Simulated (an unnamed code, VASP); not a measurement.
# Ga31S48 (V_Ga2): VASP beside the unnamed code, part 2 of 2

One calculation is typed for both programs; each brings its own data sets. How far apart do they land? Of the first pair: The structure shown is the start of the unnamed-code relaxation below; VASP solves that cell, so the two are compared at the walk's first step.

VASP 6.6.1 and the unnamed code.

So far: The starting structure; the unnamed code: relaxation, r2SCAN.

### 3. VASP: single point, r2SCAN, start cell, pair 1

Level of this step: r2SCAN; plane waves and PAW (Ga_d, S) (VASP).

The same cell, functional, mesh and smearing now go to VASP, with its own data sets.

Lines of VASP's logs that name or quote its potential files are left out.

INCAR reads:

```
SYSTEM = Ga31S48
PREC = Accurate
ENCUT = 440
EDIFF = 1E-06
NELM = 120
ISMEAR = -1
SIGMA = 0.01
LREAL = Auto
ALGO = Normal
METAGGA = R2SCAN
LASPH = .TRUE.
NELECT = 690
NBANDS = 400
LORBIT = 11
LWAVE = .FALSE.
LCHARG = .FALSE.
ISIF = 2
GGA_COMPAT = .FALSE.
LMIXTAU = .TRUE.
```

POSCAR reads:

```
Ga31S48
1.0
   11.2527009860     -6.4582682637     -0.0025066670
   11.2527009860      6.4582682637     -0.0025066670
   -7.2864846330      0.0000000000     12.0942687809
Ga S
31 48
Direct
    0.3662865393      0.4317839734      0.1887671374
    0.4309290781      0.3635735608      0.4379753460
    0.1818065515      0.2762591161      0.1867122568
    0.2781216159      0.1796432044      0.4345155180
    0.3634861236      0.4333190852      0.6888384471
    0.4294059090      0.3649923568      0.9401139910
    0.1815317293      0.2745907314      0.6858739042
    0.2785556169      0.1793030040      0.9376464096
    0.3652711238      0.9305929486      0.1878781050
    0.4324565640      0.8672480414      0.4422142441
    0.1811947368      0.7773297753      0.1854103578
    0.3646508782      0.9299727030      0.6905953011
    0.4325382797      0.8628393893      0.9407139271
    0.1776757937      0.7762882765      0.6830004707
    0.2756276897      0.6774381897      0.9334494894
    0.8654921668      0.4314748907      0.1882090688
    0.9302133709      0.3636528239      0.4392364175
    0.6796165167      0.2765672946      0.1875596512
    0.7767101941      0.1785622321      0.4330476397
    0.8663786398      0.4289548778      0.6901820293
    0.9292225713      0.3673072324      0.9394739090
    0.6791657440      0.2745681192      0.6833311582
    0.7754256774      0.1816132429      0.9368403484
    0.8627460720      0.9333532350      0.1893874086
    0.9316561968      0.8649200405      0.4422345423
    0.6812092350      0.7776747231      0.1868370033
    0.7748341218      0.6816202794      0.4362934992
    0.8634862033      0.9333191650      0.6887976564
    0.9303175498      0.8660588378      0.9418926538
    0.6779648922      0.7756691024      0.6858325978
    0.7743030607      0.6813988988      0.9353727096
    0.3715089831      0.2858823139      0.2486010453
    0.2858457418      0.3713175707      0.4970657919
    0.2051421144      0.1204444869      0.2419175719
    0.1178541828      0.2093647822      0.4947649451
    0.4549963654      0.0443599700      0.0052298920
    0.0452279045      0.4553997790      0.2560100956
    0.3725589474      0.2856935561      0.7461922819
    0.2858327820      0.3725433330      0.9998661803
    0.2061067098      0.1180025963      0.7424849403
    0.1188809700      0.2097722083      0.9939272925
    0.4529380779      0.0435404048      0.5072025947
    0.0429785307      0.4567117315      0.7590580897
    0.3728163304      0.7885624546      0.2506899131
    0.2836504838      0.8748306337      0.4979138496
    0.2081139813      0.6189052169      0.2458249536
    0.1181566450      0.7096464754      0.4937938072
    0.4556328442      0.5414143537      0.0058291466
    0.0433692068      0.9575461593      0.2571886749
    0.3721933825      0.7891782289      0.7492731753
    0.2851462630      0.8718360450      0.9970755891
    0.2086840706      0.6177720633      0.7425890571
    0.1184484444      0.7063769486      0.9916322995
    0.4566188678      0.5454971826      0.5081342314
    0.0453552207      0.9556611665      0.7563507460
    0.8762424863      0.2850623364      0.2496150085
    0.7874586068      0.3752738087      0.4989896200
    0.7072616479      0.1215009075      0.2463214177
    0.6194484545      0.2095862605      0.4956957897
    0.9556909259      0.0438365774      0.0093850637
    0.5427485642      0.4544896104      0.2580974345
    0.8753695724      0.2843442628      0.7475364720
    0.7863876846      0.3709512409      0.9974890820
    0.7078618561      0.1216365949      0.7435818932
    0.6220194911      0.2081314501      0.9956022253
    0.9563756087      0.0443664200      0.5061495356
    0.5465226335      0.4534636314      0.7566812677
    0.8723387659      0.7854733746      0.2463278795
    0.7856862052      0.8740999992      0.5006636318
    0.7052650079      0.6199480193      0.2417113362
    0.6220799392      0.7052291641      0.4951375921
    0.9568909994      0.5440868403      0.0065950619
    0.5467388492      0.9541235988      0.2572922943
    0.8750767314      0.7871274582      0.7481367213
    0.7868667729      0.8758999280      0.9997436159
    0.7059011901      0.6196551599      0.7450903309
    0.6223838272      0.7052233715      0.9948784906
    0.9535108069      0.5458163767      0.5088160703
    0.5457700807      0.9559419552      0.7571986747
```

KPOINTS reads:

```
Automatic mesh
0
Gamma
1 1 1
0 0 0
```

Potentials, in the order of the species: Ga_d and S (PBE family, release 64).

Run with:

```bash
> export OMP_NUM_THREADS=3
> mpirun -np 1 vasp_gam
```

Numbers of over 12 decimals in the logs are rounded to 6 here.

The program printed:

```text
[banner, memory and clock lines left out]
running    1 mpi-ranks, on    1 nodes
[...]
Offloading initialized ...    1 GPUs detected
[...]
|                                                                             |
|               ----> ADVICE to this user running VASP <----                  |
|                                                                             |
|     You enforced a specific xc type in the INCAR file but a different       |
|     [... a line on the potential file left out ...]
|     I HOPE YOU KNOW WHAT YOU ARE DOING!                                     |
|                                                                             |

 LDA part: xc-table for (None), standard interpolation
 POSCAR, INCAR and KPOINTS ok, starting setup
[...]
entering main loop
       N       E                     dE             d eps       ncg     rms          rms(c)
DAV:   1     0.124849776373E+05    0.12485E+05   -0.25864E+05   800   0.251E+03
DAV:   2     0.288629908174E+04   -0.95987E+04   -0.93100E+04   808   0.756E+02
DAV:   3    -0.400513331613E+03   -0.32868E+04   -0.31188E+04  1080   0.275E+02
DAV:   4    -0.880379590963E+03   -0.47987E+03   -0.46992E+03  1048   0.107E+02
DAV:   5    -0.909229153574E+03   -0.28850E+02   -0.28535E+02  1192   0.296E+01BRMIX: very serious problems
 the old and the new charge density differ
 old charge density:   691.00000 new  690.00000
    0.458E+01
DAV:   6    -0.801007658158E+03    0.10822E+03   -0.58254E+01  1064   0.369E+01    0.303E+01
DAV:   7    -0.802369941270E+03   -0.13623E+01   -0.26539E+01   960   0.148E+01    0.215E+01
DAV:   8    -0.802266789249E+03    0.10315E+00   -0.31814E+01   968   0.992E+00    0.960E+00
DAV:   9    -0.800702335772E+03    0.15645E+01   -0.11984E+01   944   0.523E+00    0.766E+00
[...]
DAV:  32    -0.799883042757E+03    0.17436E-05   -0.55219E-06   600   0.611E-03    0.121E-02
DAV:  33    -0.799883044191E+03   -0.14344E-05   -0.18939E-06   528   0.326E-03    0.124E-02
DAV:  34    -0.799883043981E+03    0.21065E-06   -0.39073E-07   448   0.378E-03
   1 F= -.79988304E+03 E0= -.79986564E+03  d E =-.348063E-01
```

OUTCAR, selected parts (step 3):

```text
  FREE ENERGIE OF THE ION-ELECTRON SYSTEM (eV)
  ---------------------------------------------------
  free  energy   TOTEN  =      -799.8830439807 eV

  energy  without entropy=     -799.8482377279  energy(sigma->0) =     -799.86564085

[... 1 further part left out ...]
```

The run ends at a pressure of -1.26 GPa, with forces up to 1.5 eV/Å.

### 4. Side by side

Known differences besides the potentials themselves: VASP keeps PBE cores, the unnamed code makes them for the functional; the cutoff is 500 eV in the unnamed code and 440 eV in VASP (PREC = Accurate, projectors in real space). Total energies have different zeros and are not compared.

Forces on 8 of the 79 atoms, those with the largest forces and the largest differences (eV/Å; atoms numbered as in POSCAR):

```
atom        unnamed x, y, z           VASP x, y, z
 Ga1   -0.645, 1.174, 0.269   -0.641, 1.177, 0.270
 Ga2    0.589, 0.494, 0.357    0.610, 0.505, 0.374
Ga10   -1.464, 0.014, 0.051   -1.471, 0.033, 0.065
Ga11  -0.979, -0.458, 0.188  -0.997, -0.457, 0.179
Ga12   0.568, 0.203, -0.967   0.575, 0.200, -0.968
Ga18  0.286, -0.136, -0.092  0.295, -0.141, -0.069
 S42    0.784, 0.015, 0.365    0.793, 0.008, 0.374
 S45   0.431, -0.547, 0.412   0.428, -0.546, 0.409
```

The forces differ by 8.0 meV/Å r.m.s., which is 2.6 % of the r.m.s. force of 0.305 eV/Å (both taken over all components). The cell carries a charge of +1 e against a uniform background, so its pressure also hangs on how the neutralising background is counted, and in a defect's cell a gap may be the spacing between its levels.

### 5. The unnamed code: relaxation, r2SCAN

This run makes the geometry at which the two programs are then compared.

The structure compared here is the end of the unnamed-code relaxation.

This is the run of step 2 again, met here at its other cell.

### 6. VASP: single point, r2SCAN, relaxed atoms in a fixed cell, pair 2

The same cell, functional, mesh and smearing now go to VASP, with its own data sets.

INCAR is that of step 3.

POSCAR reads:

```
Ga31S48
1.0
   11.2527009800     -6.4582682600     -0.0025066600
   11.2527009800      6.4582682600     -0.0025066600
   -7.2864846400      0.0000000000     12.0942687800
Ga S
31 48
Direct
    0.3718800000      0.4093000000      0.1789300000
    0.4111800000      0.3785900000      0.4224600000
    0.1775200000      0.2704600000      0.1810800000
    0.2807600000      0.1824000000      0.4370200000
    0.3594300000      0.4386100000      0.6892500000
    0.4361900000      0.3582500000      0.9366200000
    0.1798400000      0.2774200000      0.6865100000
    0.2762000000      0.1734300000      0.9312500000
    0.3650400000      0.9295600000      0.1916800000
    0.4301700000      0.8751900000      0.4524500000
    0.1937200000      0.7709700000      0.2007500000
    0.3616700000      0.9325900000      0.6817400000
    0.4326000000      0.8586900000      0.9355800000
    0.1724900000      0.7804700000      0.6841800000
    0.2803100000      0.6754900000      0.9406100000
    0.8654600000      0.4322400000      0.1908500000
    0.9359100000      0.3659100000      0.4410200000
    0.6870100000      0.2702500000      0.1845800000
    0.7753000000      0.1819400000      0.4357300000
    0.8641900000      0.4346000000      0.6896300000
    0.9332500000      0.3634200000      0.9397300000
    0.6732600000      0.2871400000      0.6862100000
    0.7798800000      0.1780900000      0.9352000000
    0.8680500000      0.9248100000      0.1931200000
    0.9373000000      0.8602100000      0.4476900000
    0.6809900000      0.7745800000      0.1876000000
    0.7760900000      0.6836300000      0.4407700000
    0.8605100000      0.9361300000      0.6907400000
    0.9378700000      0.8613700000      0.9459300000
    0.6799700000      0.7807200000      0.6907100000
    0.7793100000      0.6770600000      0.9375700000
    0.3774400000      0.2663600000      0.2383600000
    0.2819200000      0.3810900000      0.4962600000
    0.2067600000      0.1178900000      0.2453900000
    0.1238000000      0.2087400000      0.4952500000
    0.4558600000      0.0390000000      0.0046100000
    0.0454300000      0.4527900000      0.2536100000
    0.3740600000      0.2873100000      0.7451900000
    0.2876600000      0.3667400000      0.9919700000
    0.2047500000      0.1216100000      0.7428700000
    0.1191000000      0.2023900000      0.9906100000
    0.4655000000      0.0460300000      0.5010800000
    0.0422600000      0.4594500000      0.7539000000
    0.3817200000      0.7858800000      0.2576700000
    0.2855300000      0.8819900000      0.4996200000
    0.2389800000      0.5932100000      0.2704600000
    0.1156000000      0.7060400000      0.5004900000
    0.4594900000      0.5381200000      0.0109600000
    0.0496100000      0.9450800000      0.2662100000
    0.3682000000      0.7900300000      0.7456800000
    0.2905900000      0.8686500000      0.0002800000
    0.2049700000      0.6243000000      0.7502900000
    0.1276300000      0.7050800000      0.0068400000
    0.3708600000      0.5769900000      0.4251400000
    0.0394200000      0.9607800000      0.7611400000
    0.8788400000      0.2841600000      0.2489900000
    0.7889000000      0.3751000000      0.4975500000
    0.7119700000      0.1168100000      0.2447800000
    0.6079000000      0.2356400000      0.4941700000
    0.9595200000      0.0411900000      0.0073100000
    0.5452100000      0.4461200000      0.2523000000
    0.8702300000      0.2908200000      0.7477900000
    0.7877500000      0.3732500000      0.9987500000
    0.7038900000      0.1272900000      0.7444900000
    0.6251800000      0.2018100000      0.9935000000
    0.9498300000      0.0462000000      0.5113300000
    0.5353400000      0.4670500000      0.7529000000
    0.8752100000      0.7835100000      0.2530000000
    0.7795900000      0.8799700000      0.5001700000
    0.7084400000      0.6194300000      0.2479900000
    0.6210100000      0.7113000000      0.5004100000
    0.9606200000      0.5406300000      0.0065100000
    0.5429100000      0.9553400000      0.2547900000
    0.8740300000      0.7908200000      0.7533500000
    0.7903300000      0.8711100000      0.0017700000
    0.7068600000      0.6217700000      0.7460000000
    0.6232400000      0.7044700000      0.9958700000
    0.9585000000      0.5458700000      0.5071200000
    0.5424200000      0.9588000000      0.7617400000
```

KPOINTS is that of step 3.

The program printed:

```text
[banner, memory and clock lines left out]
running    1 mpi-ranks, on    1 nodes
[...]
Offloading initialized ...    1 GPUs detected
[...]
[... a notice as in an earlier step ...]

 LDA part: xc-table for (None), standard interpolation
 POSCAR, INCAR and KPOINTS ok, starting setup
[...]
entering main loop
       N       E                     dE             d eps       ncg     rms          rms(c)
DAV:   1     0.124767267157E+05    0.12477E+05   -0.25911E+05   808   0.251E+03
DAV:   2     0.294871922909E+04   -0.95280E+04   -0.92330E+04   800   0.757E+02
DAV:   3    -0.389439742589E+03   -0.33382E+04   -0.31679E+04  1088   0.276E+02
DAV:   4    -0.881077186176E+03   -0.49164E+03   -0.48181E+03  1040   0.108E+02
DAV:   5    -0.912607213809E+03   -0.31530E+02   -0.31282E+02  1232   0.307E+01BRMIX: very serious problems
 the old and the new charge density differ
 old charge density:   691.00000 new  690.00001
    0.468E+01
DAV:   6    -0.801282348828E+03    0.11132E+03   -0.55237E+01  1112   0.369E+01    0.310E+01
DAV:   7    -0.802096658520E+03   -0.81431E+00   -0.32845E+01   944   0.125E+01    0.165E+01
DAV:   8    -0.802515230856E+03   -0.41857E+00   -0.98823E+00  1000   0.113E+01    0.683E+00
DAV:   9    -0.802282366396E+03    0.23286E+00   -0.96673E+00   960   0.651E+00    0.415E+00
[...]
DAV:  23    -0.801999021913E+03    0.15634E-04   -0.58479E-05   976   0.362E-02    0.898E-02
DAV:  24    -0.801999009890E+03    0.12023E-04   -0.27613E-05  1088   0.139E-02    0.705E-02
DAV:  25    -0.801999009044E+03    0.84622E-06   -0.37180E-06   568   0.781E-03
   1 F= -.80199901E+03 E0= -.80199546E+03  d E =-.710243E-02
```

OUTCAR, selected parts (step 6):

```text
  FREE ENERGIE OF THE ION-ELECTRON SYSTEM (eV)
  ---------------------------------------------------
  free  energy   TOTEN  =      -801.9990090438 eV

  energy  without entropy=     -801.9919066104  energy(sigma->0) =     -801.99545783

[... 1 part as in an earlier step ...]
```

The run ends at a pressure of -1.29 GPa, with forces up to 0.10 eV/Å.

### 7. Comparison

Compared:

```
              quantity  unnamed  VASP  difference
gap on the k mesh (eV)   0.061  0.062      -0.001
```

A gap on the mesh is an upper bound, since the band edges may lie between its points. VASP's last cycles still show a density residual of 7e-03, so its state may not be settled. The cell carries a charge of +1 e against a uniform background, so its pressure also hangs on how the neutralising background is counted, and in a defect's cell a gap may be the spacing between its levels.

### 8. Outcome

| Item | Value |
| --- | --- |
| r.m.s. force difference (single point, r2SCAN, start cell, pair 1) | 2.6 % of the r.m.s. force |
| difference in gap on the k mesh (single point, r2SCAN, relaxed atoms in a fixed cell, pair 2) | -9.6e-4 eV |

In words: The r.m.s. force difference is 2.6 % of the r.m.s. force (single point, r2SCAN, start cell, pair 1), within the 3 % picked in this series as the mark of a large difference. How closely two codes agree says nothing of how well the functional describes the real material.

[Lines on the potential files, build, host, timing and source positions are cut from VASP's logs without a mark.]

[Logs are printed without paths, hosts, clocks, repeated set-up lines and the standing remarks that a program may print on its own settings, such as how far it seeks lower states.]

[Hosts, paths, dates, database ids (printed as entryN), source tags and the programs' standing remarks are cut or masked in the printed files.]

[VASP runs that did not converge can be left out without a line of their own.]
